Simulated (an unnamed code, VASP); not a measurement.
# Ti2SnC: VASP beside the unnamed code, part 2 of 2

Aim: how closely do two programs agree when they are given the same cell, functional and k mesh? The structure shown comes from an earlier run, which isn't shown and may have moved the atoms alone.

VASP 6.6.1 and the unnamed code.

So far: Set-up; the unnamed code: elastic constants, LDA.

## Step 3: VASP: elastic constants, LDA

Level of this step: LDA; plane waves and PAW (Ti_sv, Sn_d, C) (VASP).

The same cell, functional (in two slightly different forms), mesh and smearing now go to VASP, with its own data sets.

Lines of VASP's logs that name or quote its potential files are left out.

File INCAR:

```
SYSTEM = Ti2SnC
PREC = Accurate
ENCUT = 600
EDIFF = 1E-08
NELM = 120
ISMEAR = 0
SIGMA = 0.1
LREAL = .FALSE.
ALGO = Normal
GGA = CA
NBANDS = 52
LASPH = .TRUE.
LORBIT = 11
LWAVE = .FALSE.
LCHARG = .FALSE.
ISIF = 3
IBRION = 6
NFREE = 2
POTIM = 0.015
NSW = 1
GGA_COMPAT = .FALSE.
KPAR = 2
```

File POSCAR:

```
Ti2SnC
1.0
    3.1227972250      0.0000000000      0.0000000000
   -1.5613986125      2.7044217277      0.0000000000
    0.0000000000      0.0000000000     13.4443681522
Ti Sn C
4 2 2
Direct
    0.3333333333      0.6666666667      0.0809798459
    0.3333333333      0.6666666667      0.4190201541
    0.6666666667      0.3333333333      0.5809798459
    0.6666666667      0.3333333333      0.9190201541
    0.3333333333      0.6666666667      0.7500000000
    0.6666666667      0.3333333333      0.2500000000
    0.0000000000      0.0000000000      0.0000000000
    0.0000000000      0.0000000000      0.5000000000
```

File KPOINTS:

```
Automatic mesh
0
Gamma
6 6 2
0 0 0
```

Potentials, in the order of the species: Ti_sv, Sn_d and C (LDA family, release 64).

Run with:

```console
$ mpirun -np 2 vasp_std
```

Numbers of over 12 decimals in the logs are rounded to 6 here.

What it wrote:

```text
[banner, memory and clock lines left out]
running    2 mpi-ranks, on    1 nodes
 distrk:  each k-point on    1 cores,    2 groups
 distr:  one band on    1 cores,    1 groups

 POSCAR found type information on POSCAR TiSnC
 POSCAR found :  3 types and       8 ions
 LDA part: xc-table for (Slater(with rela. corr.)+CA(PZ))
 , standard interpolation
 POSCAR, INCAR and KPOINTS ok, starting setup
 FFT: planning ... GRIDC
 FFT: planning ... GRID_SOFT
 FFT: planning ... GRID
 WAVECAR not read
 entering main loop
       N       E                     dE             d eps       ncg     rms          rms(c)
DAV:   1     0.116982310263E+04    0.11698E+04   -0.44444E+04  1464   0.258E+03
DAV:   2     0.127559211848E+03   -0.10423E+04   -0.10197E+04  1456   0.705E+02
DAV:   3    -0.622336763209E+02   -0.18979E+03   -0.18424E+03  1928   0.246E+02
DAV:   4    -0.842249523162E+02   -0.21991E+02   -0.21665E+02  2104   0.781E+01
DAV:   5    -0.857584159126E+02   -0.15335E+01   -0.15313E+01  2296   0.178E+01    0.306E+01
DAV:   6    -0.702059491470E+02    0.15552E+02   -0.11950E+02  2036   0.524E+01    0.874E+00
DAV:   7    -0.700837951561E+02    0.12215E+00   -0.13417E+01  2028   0.180E+01    0.562E+00
DAV:   8    -0.700294590808E+02    0.54336E-01   -0.12435E+00  2104   0.528E+00    0.168E+00
DAV:   9    -0.700065928155E+02    0.22866E-01   -0.26706E-01  1984   0.254E+00    0.771E-01
DAV:  10    -0.700133855773E+02   -0.67928E-02   -0.61922E-02  2192   0.113E+00    0.376E-01
DAV:  11    -0.700120753565E+02    0.13102E-02   -0.13973E-02  2044   0.541E-01    0.103E-01
DAV:  12    -0.700122520495E+02   -0.17669E-03   -0.85991E-04  1872   0.168E-01    0.256E-02
DAV:  13    -0.700122448848E+02    0.71647E-05   -0.14128E-04  2120   0.523E-02    0.116E-02
DAV:  14    -0.700122426907E+02    0.21941E-05   -0.96824E-06  2000   0.170E-02    0.421E-03
DAV:  15    -0.700122426125E+02    0.78226E-07   -0.40522E-06  2040   0.965E-03    0.279E-03
DAV:  16    -0.700122423750E+02    0.23748E-06   -0.16594E-06  1800   0.599E-03    0.376E-04
DAV:  17    -0.700122423796E+02   -0.45729E-08   -0.10237E-07  1752   0.155E-03    0.357E-04
DAV:  18    -0.700122423793E+02    0.24556E-09   -0.74916E-09  1004   0.525E-04
   1 F= -.70012242E+02 E0= -.70005099E+02  d E =-.142859E-01
[... from here on, the cycles between the ionic steps are left out ...]
   2 F= -.69991953E+02 E0= -.69984605E+02  d E =-.146965E-01
  19 F= -.70011953E+02 E0= -.70004808E+02  d E =-.142896E-01
  20 F= -.70011110E+02 E0= -.70003946E+02  d E =-.143278E-01
  21 F= -.70011110E+02 E0= -.70003946E+02  d E =-.143278E-01
  22 F= -.70010388E+02 E0= -.70003240E+02  d E =-.142959E-01
  23 F= -.70010388E+02 E0= -.70003240E+02  d E =-.142959E-01
  24 F= -.70010613E+02 E0= -.70003466E+02  d E =-.142947E-01
 Finite differences progress:
  Degree of freedom:  12/ 12
  Displacement:        1/  2
  Total:              23/ 24
 bond charge predicted
       N       E                     dE             d eps       ncg     rms          rms(c)
DAV:   1    -0.700112631222E+02   -0.65009E-03   -0.20425E+00  1504   0.409E+00    0.366E-01
DAV:   2    -0.700167717632E+02   -0.55086E-02   -0.75373E-02  1876   0.216E+00    0.621E-01
DAV:   3    -0.700108741584E+02    0.58976E-02   -0.24701E-02  1980   0.114E+00    0.257E-01
DAV:   4    -0.700109970423E+02   -0.12288E-03   -0.58511E-03  1972   0.668E-01    0.149E-01
DAV:   5    -0.700107848208E+02    0.21222E-03   -0.44640E-03  1972   0.575E-01    0.102E-01
DAV:   6    -0.700106164312E+02    0.16839E-03   -0.79674E-04  2008   0.294E-01    0.290E-02
DAV:   7    -0.700106145956E+02    0.18356E-05   -0.10444E-04  2096   0.742E-02    0.178E-02
DAV:   8    -0.700106138141E+02    0.78148E-06   -0.50300E-05  2056   0.382E-02    0.124E-02
DAV:   9    -0.700106130096E+02    0.80445E-06   -0.72970E-06  1944   0.169E-02    0.266E-03
DAV:  10    -0.700106130306E+02   -0.20966E-07   -0.59769E-07  1908   0.534E-03    0.109E-03
DAV:  11    -0.700106130381E+02   -0.74779E-08   -0.12788E-07  2040   0.199E-03    0.648E-04
DAV:  12    -0.700106130370E+02    0.10368E-08   -0.15666E-08  1136   0.106E-03
  25 F= -.70010613E+02 E0= -.70003466E+02  d E =-.142947E-01
 Finite differences progress:
  Degree of freedom:  12/ 12
  Displacement:        2/  2
  Total:              24/ 24
```

From OUTCAR (step 3):

```text
ion  position               nearest neighbor table
   1  0.333  0.667  0.081-   7 2.11   7 2.11   7 2.11   4 2.83   4 2.83   4 2.83   6 2.90   6 2.90
                             6 2.90
   2  0.333  0.667  0.419-   8 2.11   8 2.11   8 2.11   3 2.83   3 2.83   3 2.83   6 2.90   6 2.90
                             6 2.90
   3  0.667  0.333  0.581-   8 2.11   8 2.11   8 2.11   2 2.83   2 2.83   2 2.83   5 2.90   5 2.90
                             5 2.90
   4  0.667  0.333  0.919-   7 2.11   7 2.11   7 2.11   1 2.83   1 2.83   1 2.83   5 2.90   5 2.90
                             5 2.90
   5  0.333  0.667  0.750-   3 2.90   4 2.90   3 2.90   4 2.90   3 2.90   4 2.90
   6  0.667  0.333  0.250-   1 2.90   2 2.90   1 2.90   2 2.90   1 2.90   2 2.90
   7  0.000  0.000  0.000-   1 2.11   4 2.11   1 2.11   4 2.11   4 2.11   1 2.11
   8  0.000  0.000  0.500-   2 2.11   3 2.11   2 2.11   3 2.11   3 2.11   2 2.11

  LATTYP: Found a hexagonal cell.
 ALAT       =     3.1227972250
 C/A-ratio  =     4.3052325154

 Subroutine GETGRP returns: Found 24 space group operations
 (whereof 12 operations were pure point group operations)

The static configuration has the point symmetry D_3d.
 The point group associated with its full space group is D_6h.

 Found     14 irreducible k-points:

   k-points           NKPTS =     14   k-points in BZ     NKDIM =     14   number of bands    NBANDS=     52

   dimension x,y,z NGX =    28 NGY =   28 NGZ =  108
   dimension x,y,z NGXF=    56 NGYF=   56 NGZF=  216

   ENCUT  =  600.0 eV  44.10 Ry    6.64 a.u.   6.24  6.24 26.85*2*pi/ulx,y,z

   NELECT =      84.0000    total number of electrons

 k-points in reciprocal lattice and weights: Automatic mesh
   0.00000000  0.00000000  0.00000000       0.014
   0.16666667  0.00000000  0.00000000       0.083
   0.33333333 -0.00000000  0.00000000       0.083
   0.50000000 -0.00000000  0.00000000       0.042
   0.16666667  0.16666667  0.00000000       0.083
   0.33333333  0.16666667  0.00000000       0.167
   0.33333333  0.33333333  0.00000000       0.028
   0.00000000  0.00000000  0.50000000       0.014
   0.16666667  0.00000000  0.50000000       0.083
[...]
0.33333333  0.16666667  0.50000000       0.167
   0.33333333  0.33333333  0.50000000       0.028

 average (electrostatic) potential at core
       1 -70.4700       2 -70.4612       3 -70.4622       4 -70.4536       5 -96.4906
       6 -96.4872       7 -48.0720       8 -48.0718

 E-fermi :  10.2650

 k-point     1 :       0.0000    0.0000    0.0000
  band No.  band energies     occupation
    ...
     34       7.2802      2.00000
     35       7.2802      2.00000
     36       7.3075      2.00000
     37       7.3075      2.00000
     38       7.6577      2.00000
     39      10.5703      0.00002
     40      10.5703      0.00002
     41      10.5787      0.00001
     42      10.5787      0.00001
     43      10.6751      0.00000
    ...

 k-point     2 :       0.1667    0.0000    0.0000
  band No.  band energies     occupation
    ...
     36       7.3945      2.00000
     37       7.6143      2.00000
     38       7.9266      2.00000
     39       9.8942      2.00000
     40       9.9712      1.99997
     41      10.3651      0.15672
     42      10.6650      0.00000
     43      10.7625      0.00000
     44      10.8123      0.00000
     45      10.8516      0.00000
    ...

 k-point     3 :       0.3333   -0.0000    0.0000
  band No.  band energies     occupation
    ...
     38       8.0813      2.00000
     39       8.2079      2.00000
     40       8.2248      2.00000
     41       8.9752      2.00000
     42       9.0774      2.00000
     43      11.1549      0.00000
     44      11.1793      0.00000
     45      11.4227      0.00000
     46      11.5407      0.00000
     47      12.1802      0.00000
    ...

   1 f  =   19.373906 THz   121.729842 2PiTHz  646.243945 cm-1    80.124001 meV
             X         Y         Z           dx          dy          dz
     -0.000000  1.802948  1.088723     0.162956    0.000003   -0.000000
     -0.000000  1.802948  5.633461    -0.162956   -0.000003   -0.000000
      1.561399  0.901474  7.810907    -0.162956   -0.000003    0.000000
      1.561399  0.901474 12.355645     0.162956    0.000003    0.000000
     -0.000000  1.802948 10.083276     0.000000    0.000000   -0.000000
      1.561399  0.901474  3.361092     0.000000    0.000000    0.000000
      0.000000  0.000000  0.000000    -0.668499   -0.000011   -0.000000
      0.000000  0.000000  6.722184     0.668499    0.000011   -0.000000

   2 f  =   19.373906 THz   121.729842 2PiTHz  646.243945 cm-1    80.124001 meV
             X         Y         Z           dx          dy          dz
     -0.000000  1.802948  1.088723    -0.000003    0.162956    0.000000
     -0.000000  1.802948  5.633461     0.000003   -0.162956    0.000000
      1.561399  0.901474  7.810907     0.000003   -0.162956    0.000000
      1.561399  0.901474 12.355645    -0.000003    0.162956   -0.000000
     -0.000000  1.802948 10.083276     0.000000   -0.000000   -0.000000
      1.561399  0.901474  3.361092    -0.000000   -0.000000   -0.000000
      0.000000  0.000000  0.000000     0.000011   -0.668499    0.000000
      0.000000  0.000000  6.722184    -0.000011    0.668499    0.000000

   3 f  =   19.339879 THz   121.516041 2PiTHz  645.108911 cm-1    79.983275 meV
             X         Y         Z           dx          dy          dz
     -0.000000  1.802948  1.088723     0.164008   -0.000002    0.000000
     -0.000000  1.802948  5.633461     0.164008   -0.000002   -0.000000
      1.561399  0.901474  7.810907     0.164008   -0.000002    0.000000
      1.561399  0.901474 12.355645     0.164008   -0.000002   -0.000000
     -0.000000  1.802948 10.083276     0.004182   -0.000000   -0.000000
      1.561399  0.901474  3.361092     0.004182   -0.000000    0.000000
      0.000000  0.000000  0.000000    -0.667971    0.000007   -0.000000
      0.000000  0.000000  6.722184    -0.667971    0.000007    0.000000

   4 f  =   19.339879 THz   121.516041 2PiTHz  645.108911 cm-1    79.983275 meV
             X         Y         Z           dx          dy          dz
     -0.000000  1.802948  1.088723     0.000002    0.164008    0.000000
     -0.000000  1.802948  5.633461     0.000002    0.164008   -0.000000
      1.561399  0.901474  7.810907     0.000002    0.164008    0.000000
      1.561399  0.901474 12.355645     0.000002    0.164008   -0.000000
     -0.000000  1.802948 10.083276     0.000000    0.004182   -0.000000
      1.561399  0.901474  3.361092     0.000000    0.004182   -0.000000
      0.000000  0.000000  0.000000    -0.000007   -0.667971    0.000000
      0.000000  0.000000  6.722184    -0.000007   -0.667971   -0.000000

   5 f  =   18.087182 THz   113.645118 2PiTHz  603.323458 cm-1    74.802542 meV
             X         Y         Z           dx          dy          dz
     -0.000000  1.802948  1.088723     0.000000   -0.000000   -0.163931
     -0.000000  1.802948  5.633461    -0.000000    0.000000   -0.163931
      1.561399  0.901474  7.810907    -0.000000    0.000000   -0.163931
      1.561399  0.901474 12.355645     0.000000   -0.000000   -0.163931
     -0.000000  1.802948 10.083276     0.000000   -0.000000   -0.004295
      1.561399  0.901474  3.361092     0.000000   -0.000000   -0.004295
      0.000000  0.000000  0.000000    -0.000000    0.000000    0.668008
      0.000000  0.000000  6.722184     0.000000   -0.000000    0.668008

   6 f  =   18.045744 THz   113.384755 2PiTHz  601.941235 cm-1    74.631168 meV
             X         Y         Z           dx          dy          dz
     -0.000000  1.802948  1.088723     0.000000   -0.000000   -0.159497
     -0.000000  1.802948  5.633461    -0.000000    0.000000    0.159497
      1.561399  0.901474  7.810907    -0.000000    0.000000    0.159497
      1.561399  0.901474 12.355645     0.000000   -0.000000   -0.159497
     -0.000000  1.802948 10.083276     0.000000   -0.000000    0.000000
      1.561399  0.901474  3.361092     0.000000   -0.000000    0.000000
      0.000000  0.000000  0.000000    -0.000000    0.000000    0.670165
      0.000000  0.000000  6.722184     0.000000   -0.000000   -0.670165

   7 f  =   11.045705 THz    69.402210 2PiTHz  368.445051 cm-1    45.681344 meV
             X         Y         Z           dx          dy          dz
     -0.000000  1.802948  1.088723     0.000000    0.000000   -0.500000
     -0.000000  1.802948  5.633461    -0.000000   -0.000000    0.500000
      1.561399  0.901474  7.810907    -0.000000   -0.000000   -0.500000
      1.561399  0.901474 12.355645     0.000000    0.000000    0.500000
     -0.000000  1.802948 10.083276    -0.000000    0.000000    0.000000
      1.561399  0.901474  3.361092    -0.000000   -0.000000   -0.000000
      0.000000  0.000000  0.000000    -0.000000   -0.000000    0.000000
      0.000000  0.000000  6.722184    -0.000000   -0.000000   -0.000000

   8 f  =   10.932169 THz    68.688842 2PiTHz  364.657896 cm-1    45.211797 meV
             X         Y         Z           dx          dy          dz
     -0.000000  1.802948  1.088723    -0.000000    0.000000   -0.493605
     -0.000000  1.802948  5.633461    -0.000000    0.000000   -0.493605
      1.561399  0.901474  7.810907     0.000000    0.000000    0.493605
      1.561399  0.901474 12.355645    -0.000000    0.000000    0.493605
     -0.000000  1.802948 10.083276     0.000000   -0.000000   -0.112729
      1.561399  0.901474  3.361092     0.000000    0.000000    0.112729
      0.000000  0.000000  0.000000     0.000000   -0.000000    0.000000
      0.000000  0.000000  6.722184     0.000000    0.000000   -0.000000

   9 f  =    8.109249 THz    50.951911 2PiTHz  270.495415 cm-1    33.537142 meV
             X         Y         Z           dx          dy          dz
     -0.000000  1.802948  1.088723    -0.500000    0.000015   -0.000000
     -0.000000  1.802948  5.633461     0.500000   -0.000015   -0.000000
      1.561399  0.901474  7.810907    -0.500000    0.000015    0.000000
      1.561399  0.901474 12.355645     0.500000   -0.000015    0.000000
     -0.000000  1.802948 10.083276    -0.000000   -0.000000   -0.000000
      1.561399  0.901474  3.361092     0.000000    0.000000    0.000000
      0.000000  0.000000  0.000000     0.000000   -0.000000   -0.000000
      0.000000  0.000000  6.722184     0.000000    0.000000   -0.000000

  10 f  =    8.109249 THz    50.951911 2PiTHz  270.495415 cm-1    33.537142 meV
             X         Y         Z           dx          dy          dz
     -0.000000  1.802948  1.088723    -0.000015   -0.500000    0.000000
     -0.000000  1.802948  5.633461     0.000015    0.500000   -0.000000
      1.561399  0.901474  7.810907    -0.000015   -0.500000    0.000000
      1.561399  0.901474 12.355645     0.000015    0.500000   -0.000000
     -0.000000  1.802948 10.083276     0.000000   -0.000000   -0.000000
      1.561399  0.901474  3.361092    -0.000000    0.000000    0.000000
      0.000000  0.000000  0.000000    -0.000000    0.000000    0.000000
      0.000000  0.000000  6.722184     0.000000    0.000000   -0.000000

  11 f  =    7.939055 THz    49.882554 2PiTHz  264.818372 cm-1    32.833279 meV
             X         Y         Z           dx          dy          dz
     -0.000000  1.802948  1.088723     0.498133   -0.000002   -0.000000
     -0.000000  1.802948  5.633461     0.498133   -0.000002    0.000000
      1.561399  0.901474  7.810907    -0.498133    0.000002   -0.000000
      1.561399  0.901474 12.355645    -0.498133    0.000002    0.000000
    [... 145 further lines ...]
      0.000000  0.000000  0.000000    -0.161864   -0.017293   -0.000000
      0.000000  0.000000  6.722184    -0.161864   -0.017293   -0.000000

 ELASTIC MODULI CONTR FROM IONIC RELAXATION (kBar)
 Direction    XX          YY          ZZ          XY          YZ          ZX
 --------------------------------------------------------------------------------
 XX        -172.4365    -72.4189   -200.4230      0.0000     -0.0000      0.0000
 YY         -72.4189   -172.4365   -200.4230     -0.0000      0.0000     -0.0000
 ZZ        -200.4230   -200.4230   -328.1071      0.0000     -0.0000      0.0000
 XY           0.0000     -0.0000      0.0000    -50.0088      0.0000      0.0000
 YZ          -0.0000      0.0000     -0.0000      0.0000   -271.1609     -0.0000
 ZX           0.0000     -0.0000      0.0000      0.0000     -0.0000   -271.1608
 --------------------------------------------------------------------------------

 TOTAL ELASTIC MODULI (kBar)
 Direction    XX          YY          ZZ          XY          YZ          ZX
 --------------------------------------------------------------------------------
 XX        3006.6084    937.1137    880.7530      0.0000     -0.0000      0.0000
 YY         937.1137   3006.6084    880.7530     -0.0000      0.0000     -0.0000
 ZZ         880.7530    880.7530   2907.3171      0.0000     -0.0000      0.0000
 XY           0.0000     -0.0000      0.0000   1034.7474      0.0000      0.0000
 YZ          -0.0000      0.0000     -0.0000      0.0000   1145.7275     -0.0000
 ZX           0.0000     -0.0000      0.0000      0.0000     -0.0000   1145.7276
 --------------------------------------------------------------------------------

 total charge
# of ion       s       p       d       tot
------------------------------------------
    1        2.198   6.198   2.040  10.436
    2        2.198   6.198   2.040  10.436
    3        2.198   6.198   2.040  10.436
    4        2.198   6.198   2.040  10.436
    5        1.194   1.319  10.011  12.523
    6        1.194   1.319  10.011  12.523
    7        0.883   1.549   0.000   2.432
    8        0.883   1.549   0.000   2.432
--------------------------------------------------
tot         12.944  30.528  28.182  71.655

[... 3 further parts left out ...]
```

CONTCAR:

```
Ti2SnC
   1.00000000000000
     3.1227972249999998    0.0000000000000000    0.0000000000000000
    -1.5613986124999999    2.7044217277000002    0.0000000000000000
     0.0000000000000000    0.0000000000000000   13.4443681521999991
  Ti              Sn              C
     4     2     2
Direct
     0.3333333332999970    0.6666666667000030    0.0809798459000035
     0.3333333332999970    0.6666666667000030    0.4190201540999965
     0.6666666667000030    0.3333333332999970    0.5809798459000035
     0.6666666667000030    0.3333333332999970    0.9190201540999965
     0.3333333332999970    0.6666666667000030    0.7500000000000000
     0.6666666667000030    0.3333333332999970    0.2500000000000000
     0.0000000000000000    0.0000000000000000   -0.0011157088105733
     0.0000000000000000    0.0000000000000000    0.5000000000000000
```

Levels, forces or a CONTCAR printed for this step are those of its last displaced cell, not of the structure at rest.

## Step 4: Differences

Known differences besides the potentials themselves: the two LDA forms differ slightly; the cutoff is 420 eV in the unnamed code and 600 eV in VASP; VASP's log shows a relativistic correction to its local exchange, the unnamed code's none; VASP takes each elastic constant from one size of strain, the unnamed code from those that its log lists. Total energies have different zeros and are not compared.

Compared:

```
 quantity  unnamed  VASP  difference
C11 (GPa)   300.4  300.7     -0.08 %
C22 (GPa)   300.4  300.7     -0.08 %
C33 (GPa)   291.1  290.7     +0.12 %
C12 (GPa)    92.8   93.7     -1.02 %
C13 (GPa)    87.0   88.1     -1.25 %
C23 (GPa)    87.0   88.1     -1.25 %
C44 (GPa)   114.2  114.6     -0.32 %
C55 (GPa)   114.2  114.6     -0.32 %
C66 (GPa)   103.8  103.5     +0.35 %
```

## Step 5: What came out

| Property | Result |
| --- | --- |
| difference in C13 (elastic constants, LDA) | -1.2 % |

The difference in C13 is -1.2 % (elastic constants, LDA), within the 5 % picked in this series as the mark of a large difference. How closely two codes agree says nothing of how well the functional describes the real material.

[Lines on the potential files, build, host, timing and source positions are cut from VASP's logs without a mark.]

[Logs are printed without paths, hosts, clocks, repeated set-up lines and the standing remarks that a program may print on its own settings, such as how far it seeks lower states.]

[Hosts, paths, dates, database ids (printed as entryN), source tags and the programs' standing remarks are cut or masked in the printed files.]

[VASP runs that did not converge can be left out without a line of their own.]
